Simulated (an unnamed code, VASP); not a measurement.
# Cross-check of CdHg between VASP and the unnamed code, part 2 of 2

Aim: how closely do two programs agree when they are given the same cell, functional and k mesh? The cell is invented: As first built, before any earlier steps moved the atoms (in the runner's words): it takes the Hg structure with some of its atoms replaced by other elements, volume scaled by an estimate. It may not be a known or stable phase. The cell is taken from a series of VASP runs on this material, whose earlier steps may have relaxed, scaled or displaced it; both programs get it as it stands.

VASP 6.6.1 and the unnamed code.

So far. Step 2 (VASP: band structure, PBE with D3(BJ)): The run ends at a pressure of 0.05 GPa.

## Step 5: VASP: band structure, PBE with D3(BJ), spin-orbit coupling

Level of this step: PBE with D3(BJ), spin-orbit coupling; plane waves and PAW (Hg, Cd); invented cell (VASP).

With cell and atoms fixed, the geometry can't cause a difference; cores, projectors, grids and the points listed under the comparison can.

Contents of INCAR:

```
SYSTEM = CdHg
PREC = Accurate
ENCUT = 400
EDIFF = 1E-06
NELM = 100
ISMEAR = 1
SIGMA = 0.2
LREAL = .FALSE.
ALGO = Normal
GGA = PE
IVDW = 12
LNONCOLLINEAR = .TRUE.
MAGMOM = 0 0 0 0 0 0
NBANDS = 36
GGA_COMPAT = .FALSE.
LASPH = .TRUE.
LSORBIT = .TRUE.
LORBIT = 11
LWAVE = .FALSE.
LCHARG = .FALSE.
```

Contents of POSCAR:

```
CdHg
1.0
    1.6918215159      0.9767734749      4.5767324631
   -1.6918215159      0.9767734749      4.5767324631
    0.0000000000     -1.9535469497      4.5767324631
Hg Cd
1 1
Direct
    0.0000000000      0.0000000000      0.0000000000
    0.5000000000      0.5000000000      0.5000000000
```

Contents of KPOINTS:

```
Automatic mesh
0
Gamma
8 8 8
0 0 0
```

Contents of KPOINTS_OPT:

```
Line mode
16
Line-mode
Reciprocal
  0.00000000   0.00000000   0.00000000 GAMMA
  0.50000000   0.00000000   0.00000000 L

  0.50000000   0.00000000   0.00000000 L
  0.50000000   0.19703252  -0.19703252 B1

  0.80296748   0.50000000   0.19703252 B
  0.50000000   0.50000000   0.50000000 Z

  0.50000000   0.50000000   0.50000000 Z
  0.00000000   0.00000000   0.00000000 GAMMA

  0.00000000   0.00000000   0.00000000 GAMMA
  0.34851626   0.00000000  -0.34851626 X

  0.65148374   0.34851626   0.00000000 Q
  0.50000000   0.50000000   0.00000000 F

  0.50000000   0.50000000   0.00000000 F
  0.65148374   0.65148374   0.19703252 P1

  0.65148374   0.65148374   0.19703252 P1
  0.50000000   0.50000000   0.50000000 Z

  0.50000000   0.00000000   0.00000000 L
  0.80296748   0.34851626   0.34851626 P
```

Potentials, in the order of the species: Hg and Cd (PBE family, release 64).

Started as:

```sh
> mpirun -np 1 vasp_ncl
```

Numbers of over 12 decimals in the logs are rounded to 6 here.

The program printed:

```text
[... set-up lines as in an earlier step ...]
 entering main loop
       N       E                     dE             d eps       ncg     rms          rms(c)
DAV:   1     0.177149195452E+03    0.17715E+03   -0.10652E+04  4712   0.108E+03
DAV:   2     0.402447244382E+01   -0.17312E+03   -0.16281E+03  4920   0.332E+02
DAV:   3    -0.126045842079E+01   -0.52849E+01   -0.52501E+01  5368   0.658E+01
DAV:   4    -0.127439848239E+01   -0.13940E-01   -0.13933E-01  5160   0.326E+00
[...]
DAV:  10    -0.117659932917E+01   -0.31337E-04   -0.11654E-05  5092   0.343E-02    0.358E-02
DAV:  11    -0.117662452870E+01   -0.25200E-04   -0.18518E-05  5072   0.409E-02    0.615E-03
DAV:  12    -0.117662488261E+01   -0.35391E-06   -0.53807E-07  3632   0.837E-03
   1 F= -.20604489E+01 E0= -.20590685E+01  d E =-.414112E-02  mag=     0.0000    -0.0000    -0.0000
 Start KPOINTS_OPT (optional k-point list driver)
k-point batch [1-65\144]
       N       E                     dE             ncg
DAV:   1     0.474463263855E+04   -0.23074E+05     4704
DAV:   2    -0.668875927072E+04   -0.11433E+05     4904
DAV:   3    -0.701560501444E+04   -0.32685E+03     5560
DAV:   4    -0.701645809667E+04   -0.85308E+00     5192
DAV:   5    -0.701646051123E+04   -0.24146E-02     5220
DAV:   6    -0.701646052553E+04   -0.14308E-04     5268
DAV:   7    -0.701646052564E+04   -0.10807E-06     3512
[...]
k-point batch [131-144\144]
       N       E                     dE             ncg
DAV:   1     0.363759250088E+05   -0.92615E+04     1008
DAV:   2     0.340456018867E+05   -0.23303E+04     1064
DAV:   3     0.339724094619E+05   -0.73192E+02     1192
DAV:   4     0.339722379289E+05   -0.17153E+00     1072
DAV:   5     0.339722374282E+05   -0.50071E-03     1092
DAV:   6     0.339722374253E+05   -0.29076E-05     1120
DAV:   7     0.339722374253E+05   -0.20445E-07      732
```

From OUTCAR (step 5):

```text
 Edisp (eV)   -0.88382

  Total      -0.28833    -0.28833     0.08110     0.00000     0.00000     0.00000
  in kB     -10.17997   -10.17997     2.86342     0.00000     0.00000     0.00000
  external pressure =       -5.83 kB  Pullay stress =        0.00 kB

 POSITION                                       TOTAL-FORCE (eV/Angst)
 -----------------------------------------------------------------------------------
      0.00000      0.00000      0.00000         0.000000      0.000000     -0.000000
      0.00000      0.00000      6.86510         0.000000     -0.000000      0.000000
 -----------------------------------------------------------------------------------
    total drift:                               -0.000000     -0.000000     -0.000000

  FREE ENERGIE OF THE ION-ELECTRON SYSTEM (eV)
  ---------------------------------------------------
  free  energy   TOTEN  =        -2.0604488511 eV

  energy  without entropy=       -2.0563077339  energy(sigma->0) =       -2.05906848

 magnetization (x)
# of ion       s       p       d       tot
------------------------------------------
    1       -0.000   0.000   0.000  -0.000
    2       -0.000   0.000  -0.000  -0.000
--------------------------------------------------
tot         -0.000   0.000  -0.000  -0.000

 magnetization (y)
# of ion       s       p       d       tot
------------------------------------------
    1        0.000   0.000   0.000   0.000
    2        0.000   0.000   0.000   0.000
--------------------------------------------------
tot          0.000   0.000   0.000   0.000

 magnetization (z)
# of ion       s       p       d       tot
------------------------------------------
    1        0.000   0.000   0.000   0.000
    2        0.000   0.000   0.000   0.000
--------------------------------------------------
tot          0.000   0.000   0.000   0.000

[... 1 part as in an earlier step ...]

[... 2 further parts left out ...]
[key lines of the parts left out:]
E-fermi :   2.8457
```

The run ends at a pressure of -0.58 GPa.

## Step 6: unnamed code: band structure, PBE with D3(BJ), spin-orbit coupling

The same cell, functional, mesh and smearing now go to the unnamed code, which takes its cutoff from its data sets.

The cell is taken from a series of VASP runs on this material, whose earlier steps may have relaxed, scaled or displaced it; both programs get it as it stands.

Contents of input.yaml:

```yaml
crystal:
  lattice:
    - [1.6918215159, 0.9767734749, 4.5767324631]
    - [-1.6918215159, 0.9767734749, 4.5767324631]
    - [0.0, -1.9535469497, 4.5767324631]
  atoms:
    - { symbol: Hg, position: [0.0, 0.0, 0.0] }
    - { symbol: Cd, position: [0.5, 0.5, 0.5] }
hamiltonian:
  xc: pbe
  pseudopotentials: { kind: paw_fr }
  dispersion: d3bj
magnetization:
  noncollinear: true
  spin_orbit: true
kpoints:
  mp_grid: { grid: [8, 8, 8] }
  band_path:
    path:
      - [0.0, 0.0, 0.0]
      - [0.13333, 0.0, 0.0]
      - [0.3, 0.0, 0.0]
      - [0.46667, 0.0, 0.0]
      - [0.5, 0.03941, -0.03941]
      - [0.5, 0.10508, -0.10508]
      - [0.5, 0.17076, -0.17076]
      - [0.76257, 0.5, 0.23743]
      - [0.66158, 0.5, 0.33842]
      - [0.56059, 0.5, 0.43941]
      - [0.46667, 0.46667, 0.46667]
      - [0.3, 0.3, 0.3]
      - [0.13333, 0.13333, 0.13333]
      - [0.0, 0.0, 0.0]
      - [0.11617, 0.0, -0.11617]
      - [0.20911, 0.0, -0.20911]
      - [0.32528, 0.0, -0.32528]
      - [0.62119, 0.37881, 0.0]
      - [0.57069, 0.42931, 0.0]
      - [0.5202, 0.4798, 0.0]
      - [0.5202, 0.5202, 0.02627]
      - [0.57069, 0.57069, 0.09195]
      - [0.62119, 0.62119, 0.15763]
      - [0.64138, 0.64138, 0.21723]
      - [0.59089, 0.59089, 0.31822]
      - [0.5404, 0.5404, 0.41921]
      - [0.5, 0.0, 0.0]
      - [0.60099, 0.11617, 0.11617]
      - [0.70198, 0.23234, 0.23234]
      - [0.80297, 0.34852, 0.34852]
    npoints: 1
scf:
  occupations: { method: methfessel_paxton, width: 0.2 }
  n_extra_bands: 14
output:
  forces: true
  stress: true
  eigenvalues: true
  write_density: true
  write_potential: true
  elf: true
  volumetric_format: npy
```

Started as:

```sh
> dft run input.yaml --threads 2 --pin off --max-ram 4608MiB --backend cpu --events-out ev --progress --plain --runs-dir out
```

The program printed:

```text
[...]
non-collinear run that drives no moment, with spin-orbit: no starting moment large enough to seed its density (crystal.atoms[].spin), no starting occupations that ask for one, no magnetisation constraint and no magnetic field, so the semilocal B_xc is pinned to zero
Crystal: 2 atoms, lattice volume = 45.379 Å³
[...]
k-point 1: bands = [... 36 lower, 8.7195, 8.7195, 14.0792, 14.0792, 16.1483, 16.1483, 21.9583, 21.9583, ... 10 higher]
  k-point 2: bands = [... 36 lower, 8.6935, 8.6935, 14.5750, 14.5750, 17.4339, 17.4339, 18.5448, 18.5448, ... 10 higher]
  k-point 64: bands = [... 36 lower, 8.5064, 8.5064, 8.6038, 8.6038, 24.0267, 24.0267, 24.7882, 24.7882, ... 10 higher]
[key lines of the parts left out:]
SCF converged after 9 iterations
Magnetization: |M| = 0.0000 μB,  M = (+0.0000, +0.0000, +0.0000) μB
Free energy (F): -22112.080396 eV
Fermi energy:    14.712315 eV
P = ⅓ Tr σ = -0.7411 GPa (-7.411 kbar)
```

Run time: 21 s. Hardware: 2 threads of Arm Neoverse V2, shared host; peak memory 0.58 GiB.

## Step 7: Comparison

What differs besides the data sets and the points named for the pairs above, as far as they apply: spin-orbit coupling enters by fully relativistic files in the unnamed code and inside the spheres in VASP; the data sets hold 40 valence electrons in the unnamed code (fully relativistic PAW (standard-fr) files) and 24 in VASP. Total energies have different zeros and are not compared.

Compared:

```csv
quantity,unnamed code,VASP,difference
pressure (GPa),-0.74,-0.58,-0.16
pressure without the unnamed code's Pulay correction (GPa),-0.80,-0.58,-0.22
```

Levels from 3 eV below to 2 eV above the Fermi level differ by 19 meV r.m.s. and 39 meV at most; each VASP level is matched to the nearest of the unnamed code, which flatters the figure a little. The unnamed code's pressure holds a Pulay correction of 0.06 GPa; VASP's holds none.

## Step 8: Results

| Property | Result |
| --- | --- |
| r.m.s. difference of levels near the Fermi level (band structure, PBE with D3(BJ)) | 6.5 meV |
| r.m.s. difference of levels near the Fermi level (band structure, PBE with D3(BJ), spin-orbit coupling) | 19 meV |

In words: The r.m.s. difference of levels near the Fermi level is 19 meV (band structure, PBE with D3(BJ), spin-orbit coupling), within the 80 meV picked in this series as the mark of a large difference. How closely two codes agree says nothing of how well the functional describes the real material.

[Lines on the potential files, build, host, timing and source positions are cut from VASP's logs without a mark.]

[Logs are printed without paths, hosts, clocks, repeated set-up lines and the standing remarks that a program may print on its own settings, such as how far it seeks lower states.]

[Hosts, paths, dates, database ids (printed as entryN), source tags and the programs' standing remarks are cut or masked in the printed files.]
